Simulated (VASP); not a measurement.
# TeAs (I4mm) in VASP: notebook, part 2 of 2

VASP 6.6.1. The steps go on from the part before.

**3. Single point, PBEsol**

INCAR reads:

```
SYSTEM = TeAs
ALGO     = Normal         ! electronic algorithm
EDIFF    = 1E-6           ! SCF threshold, eV
ENCUT    = 520            ! plane-wave cutoff, eV
GGA      = PS             ! functional
ISIF     = 2              ! what is computed and relaxed
ISMEAR   = 0              ! smearing method
LASPH    = .True.         ! aspherical terms in the spheres
LCHARG   = .False.        ! write CHGCAR
LREAL    = .False.        ! projectors in reciprocal space
LWAVE    = .False.        ! write WAVECAR
NBANDS   = 12             ! bands
NELM     = 100            ! most SCF steps
PREC     = Accurate       ! precision mode
SIGMA    = 0.15           ! smearing width, eV
```

KPOINTS reads:

```
k-points
0
Gamma
  14 14 14
  0 0 0
```

POSCAR reads:

```
TeAs
1.0
    0.0000000000      2.9676670000      2.9676670000
    2.9676670000      0.0000000000      2.9676670000
    2.9676670000      2.9676670000      0.0000000000
Te As
1 1
Direct
    0.4894698428      0.4894698428      0.5105301572
    0.0000000000      0.0000000000      0.0000000000
```

Potentials or basis: VASP PAW PBE potentials, release 64 (Te, As).

On the command line:

```sh
cat potpaw_PBE.64/Te/POTCAR potpaw_PBE.64/As/POTCAR > POTCAR
mpirun -np 1 vasp_std > vasp.out
```

OUTCAR:

```text
SYSTEM = TeAs
   EDIFF = 1E-6
   ENCUT = 520
   GGA = PS
   ISIF = 2
   ISMEAR = 0
   LASPH = .True.
   LREAL = .False.
   NELM = 100
   PREC = Accurate

 ion  position               nearest neighbor table
   1  0.489  0.489  0.511-   2 2.91   2 2.97   2 2.97   2 2.97   2 2.97   2 3.03
   2  0.000  0.000  0.000-   1 2.91   1 2.97   1 2.97   1 2.97   1 2.97   1 3.03

  LATTYP: Found a face centered cubic cell.
 ALAT       =     5.9353340000

  Lattice vectors:

 A1 = (   0.0000000000,   2.9676670000,   2.9676670000)
 A2 = (   2.9676670000,   0.0000000000,   2.9676670000)
 A3 = (   2.9676670000,   2.9676670000,   0.0000000000)

Analysis of symmetry for initial positions (statically):
=====================================================================
 Subroutine PRICEL returns:
 Original cell was already a primitive cell.

 Routine SETGRP: Setting up the symmetry group for a
 face centered cubic supercell.

 Subroutine GETGRP returns: Found  8 space group operations
 (whereof  8 operations were pure point group operations)
 out of a pool of 48 trial point group operations.

The static configuration has the point symmetry C_4v.

Analysis of symmetry for dynamics (positions and initial velocities):
=====================================================================
 Subroutine PRICEL returns:
 Original cell was already a primitive cell.

 Routine SETGRP: Setting up the symmetry group for a
 face centered cubic supercell.

 Subroutine GETGRP returns: Found  8 space group operations
 (whereof  8 operations were pure point group operations)
 out of a pool of 48 trial point group operations.

The dynamic configuration has the point symmetry C_4v.

 Subroutine INISYM returns: Found  8 space group operations
 (whereof  8 operations are pure point group operations),
 and found     1 'primitive' translations

----------------------------------------------------------------------------------------

                                     Primitive cell

  volume of cell :      52.2728

  direct lattice vectors                    reciprocal lattice vectors
     0.000000000  2.967667000  2.967667000    -0.168482515  0.168482515  0.168482515
     2.967667000  0.000000000  2.967667000     0.168482515 -0.168482515  0.168482515
     2.967667000  2.967667000  0.000000000     0.168482515  0.168482515 -0.168482515

  length of vectors
     4.196914920  4.196914920  4.196914920     0.291820276  0.291820276  0.291820276

  position of ions in fractional coordinates (direct lattice)
     0.489469843  0.489469843  0.510530157
     0.000000000  0.000000000  0.000000000

  ion indices of the primitive-cell ions
   primitive index   ion index
                 1           1
                 2           2

----------------------------------------------------------------------------------------

 KPOINTS: k-points

Automatic generation of k-mesh.
 Grid dimensions read from file:
 generate k-points for:   14   14   14

 Generating k-lattice:

  Cartesian coordinates                     Fractional coordinates (reciprocal lattice)
    -0.012034465  0.012034465  0.012034465     0.071428571  0.000000000  0.000000000
     0.012034465 -0.012034465  0.012034465     0.000000000  0.071428571  0.000000000
     0.012034465  0.012034465 -0.012034465     0.000000000  0.000000000  0.071428571

  Length of vectors
     0.020844305  0.020844305  0.020844305

  Shift w.r.t. Gamma in fractional coordinates (k-lattice)
     0.000000000  0.000000000  0.000000000

 Subroutine IBZKPT returns following result:
 ===========================================

 Found    244 irreducible k-points:

 Following reciprocal coordinates:
            Coordinates               Weight
  0.000000  0.000000  0.000000      1.000000
  0.071429  0.000000  0.000000      8.000000
  0.142857  0.000000  0.000000      8.000000
  0.214286  0.000000  0.000000      8.000000
  0.285714  0.000000  0.000000      8.000000
  0.357143  0.000000  0.000000      8.000000
[... 16 lines left out ...]
 -0.428571  0.071429  0.000000      8.000000
  0.000000 -0.428571  0.071429     16.000000
 [... further k-points ...]
   k-points           NKPTS =    244   k-points in BZ     NKDIM =    244   number of bands    NBANDS=     12
   number of dos      NEDOS =    301   number of ions     NIONS =      2
   total plane-waves  NPLWV =  32768
   dimension x,y,z NGX =    32 NGY =   32 NGZ =   32
   dimension x,y,z NGXF=    64 NGYF=   64 NGZF=   64
   ions per type =               1   1
   NGX,Y,Z   is equivalent  to a cutoff of  12.68, 12.68, 12.68 a.u.
   NGXF,Y,Z  is equivalent  to a cutoff of  25.35, 25.35, 25.35 a.u.
 SYSTEM =  TeAs
   PREC   = accura    normal or accurate (medium, high low for compatibility)
   ISTART =      0    job   : 0-new  1-cont  2-samecut
   ICHARG =      2    charge: 1-file 2-atom 10-const
   ISPIN  =      1    spin polarized calculation?
   LNONCOLLINEAR =      F non collinear calculations
   LSORBIT =      F    spin-orbit coupling
   LASPH  =      T    aspherical Exc in radial PAW
   ENCUT  =  520.0 eV  38.22 Ry    6.18 a.u.   7.80  7.80  7.80*2*pi/ulx,y,z
   NELM   =    100;   NELMIN=  2; NELMDL= -5     # of ELM steps
   EDIFF  = 0.1E-05   stopping-criterion for ELM
   LREAL  =      F    real-space projection
   EDIFFG = 0.1E-04   stopping-criterion for IOM
   NSW    =      0    number of steps for IOM
   IBRION =     -1    ionic relax: 0-MD 1-quasi-New 2-CG
   NFREE  =      0    steps in history (QN), initial steepest desc. (CG)
   ISIF   =      2    stress and relaxation
   ISYM   =      2    0-nonsym 1-usesym 2-fastsym
   POTIM  = 0.5000    time-step for ionic-motion
   TEBEG  =    0.0;   TEEND  =   0.0 temperature during run
   PSTRESS=    0.0 pullay stress
   NELECT =      11.0000    total number of electrons
   NUPDOWN=      -1.0000    fix difference up-down
   EMIN   =  10.00;   EMAX   =-10.00  energy-range for DOS
   EFERMI =   0.00;   METHOD = LEGACY
   ISMEAR =     0;   SIGMA  =   0.15  broadening in eV -4-tet -1-fermi 0-gaus
   EFERMI_NEDOS =   21; number of points for ismear=-14 and -15
   IALGO  =     38    algorithm
   IMIX   =      4    mixing-type and parameters
     AMIX     =   0.40;   BMIX     =  1.00
     AMIX_MAG =   1.60;   BMIX_MAG =  1.00
  volume/ion in A,a.u.               =      26.14       176.38
  Fermi-wavevector in a.u.,A,eV,Ry     =   0.973749  1.840120 12.900881  0.948188
  Thomas-Fermi vector in A             =   2.104154
   LORBIT       =      0    0 simple, 1 ext, 2 COOP (PROOUT), +10 PAW based schemes
   GGA     = PS    functional components
   LHFCALC =     F    Hartree Fock is set to
   AEXX    =    0.0000 exact exchange contribution
   IVDW    =     0    specifies the selected vdW correction
   LEPSILON=     F    determine dielectric tensor
   LRPA    =     F    only Hartree local field effects (RPA)
 non-spin polarized calculation
 Gauss-broadening in eV      SIGMA  =   0.15
  energy-cutoff  :      520.00
  volume of cell :       52.27
 maximum number of plane-waves:      1423
   NGX = 15   NGY = 15   NGZ = 15

 number of electron      11.0000001 magnetization

 Free energy of the ion-electron system (eV)
  ---------------------------------------------------
  ext. energy  EPLUGINS =         0.00000000
  ---------------------------------------------------
  free energy    TOTEN  =        -8.47934586 eV

  energy without entropy =       -8.46874031  energy(sigma->0) =       -8.47404308

 E-fermi :   6.2450     XC(G=0):  -9.9178

 val. band max:        6.2230064322   @ k =   0.0000   0.4286   0.0714
 cond. band min:       6.2457177082   @ k =  -0.2143   0.0714   0.0000
 fundamental gap:      0.0227112760
 Fermi energy:         6.2449870209

 k-point     1 :       0.0000    0.0000    0.0000
  band No.  band energies     occupation
      1      -7.9491      2.00000
      2      -0.7621      2.00000
      3       3.6894      2.00000
      4       3.7149      2.00000
      5       3.7149      2.00000
      6       8.5600      0.00000
      7       8.5600      0.00000
      8       8.6014      0.00000
      9      11.1963      0.00000
     10      11.2162      0.00000
     11      11.2162      0.00000
     12      13.2591      0.00000
[... 331 lines left out ...]
 k-point    24 :       0.0000   -0.4286    0.0714
  band No.  band energies     occupation
      1      -5.8201      2.00000
      2      -4.7057      2.00000
      3       3.4181      2.00000
      4       4.3595      2.00000
      5       4.6115      2.00000
      6       5.3550      2.00000
      7       5.7559      2.00000
      8       6.7682      0.00000
      9      13.6796      0.00000
     10      14.7647      0.00000
     11      15.0029      0.00000
     12      16.3038      0.00000

 [... further k-points ...]
[... 5 lines left out ...]
  --------------------------------------------------------------------------------------
  -------------------------------------------------------------------------------------
  Total       -0.9048591     -0.9048591     -0.8870119      0.0000000     -0.0000000      0.0000000
  in kB      -27.7342267    -27.7342267    -27.1872036      0.0000000     -0.0000000      0.0000000
  external PRESSURE =     -27.5518857 kB  Pullay stress =       0.0000000 kB

 VOLUME and BASIS-vectors are now :
 -----------------------------------------------------------------------------
  energy-cutoff  :      520.00
  volume of cell :       52.27
      direct lattice vectors                 reciprocal lattice vectors
     0.000000000  2.967667000  2.967667000    -0.168482515  0.168482515  0.168482515
     2.967667000  0.000000000  2.967667000     0.168482515 -0.168482515  0.168482515
     2.967667000  2.967667000  0.000000000     0.168482515  0.168482515 -0.168482515

 POSITION                                       TOTAL-FORCE (eV/Angst)
 -----------------------------------------------------------------------------------
      2.96767      2.96767      2.90517         0.000000      0.000000      0.176749
      0.00000      0.00000      0.00000         0.000000      0.000000     -0.176749
 -----------------------------------------------------------------------------------
    total drift:                                0.000000      0.000000      0.000030

  FREE ENERGIE OF THE ION-ELECTRON SYSTEM (eV)
  ---------------------------------------------------
  free  energy   TOTEN  =        -8.4793458560 eV

  energy  without entropy=       -8.4687403103  energy(sigma->0) =       -8.47404308
```

Run time: 40 s. Hardware: 1 thread of Intel Xeon 6975P-C (Granite Rapids), shared host; peak memory 0.3 GiB.

Results:

* Free energy: -8.4793 eV
* Pressure: -2.8 GPa
* Largest force: 0.177 eV/Å
* Band gap on the k mesh: none (metal or under the smearing width)

Forces in eV/Å, atoms in the order of the input:
```
Te   0.000  0.000  0.177
As   0.000  0.000 -0.177
```

Levels at points of the mesh, in eV from the Fermi level:
```csv
k point,band 3,band 4,band 5,band 6,band 7,band 8
"(0.00, 0.00, 0.00)",-2.56,-2.53,-2.53,2.32,2.32,2.36
"(0.50, 0.00, 0.00)",-1.77,-1.67,-1.31,-1.17,-1.07,-0.53
"(0.50, 0.50, 0.00)",-6.40,-4.39,-4.39,2.14,4.08,4.08
"(0.00, 0.50, 0.50)",-6.43,-4.40,-4.38,2.09,4.09,4.12
```

Caveat: the PAW data sets were made with another functional, which shifts forces and pressure a little.
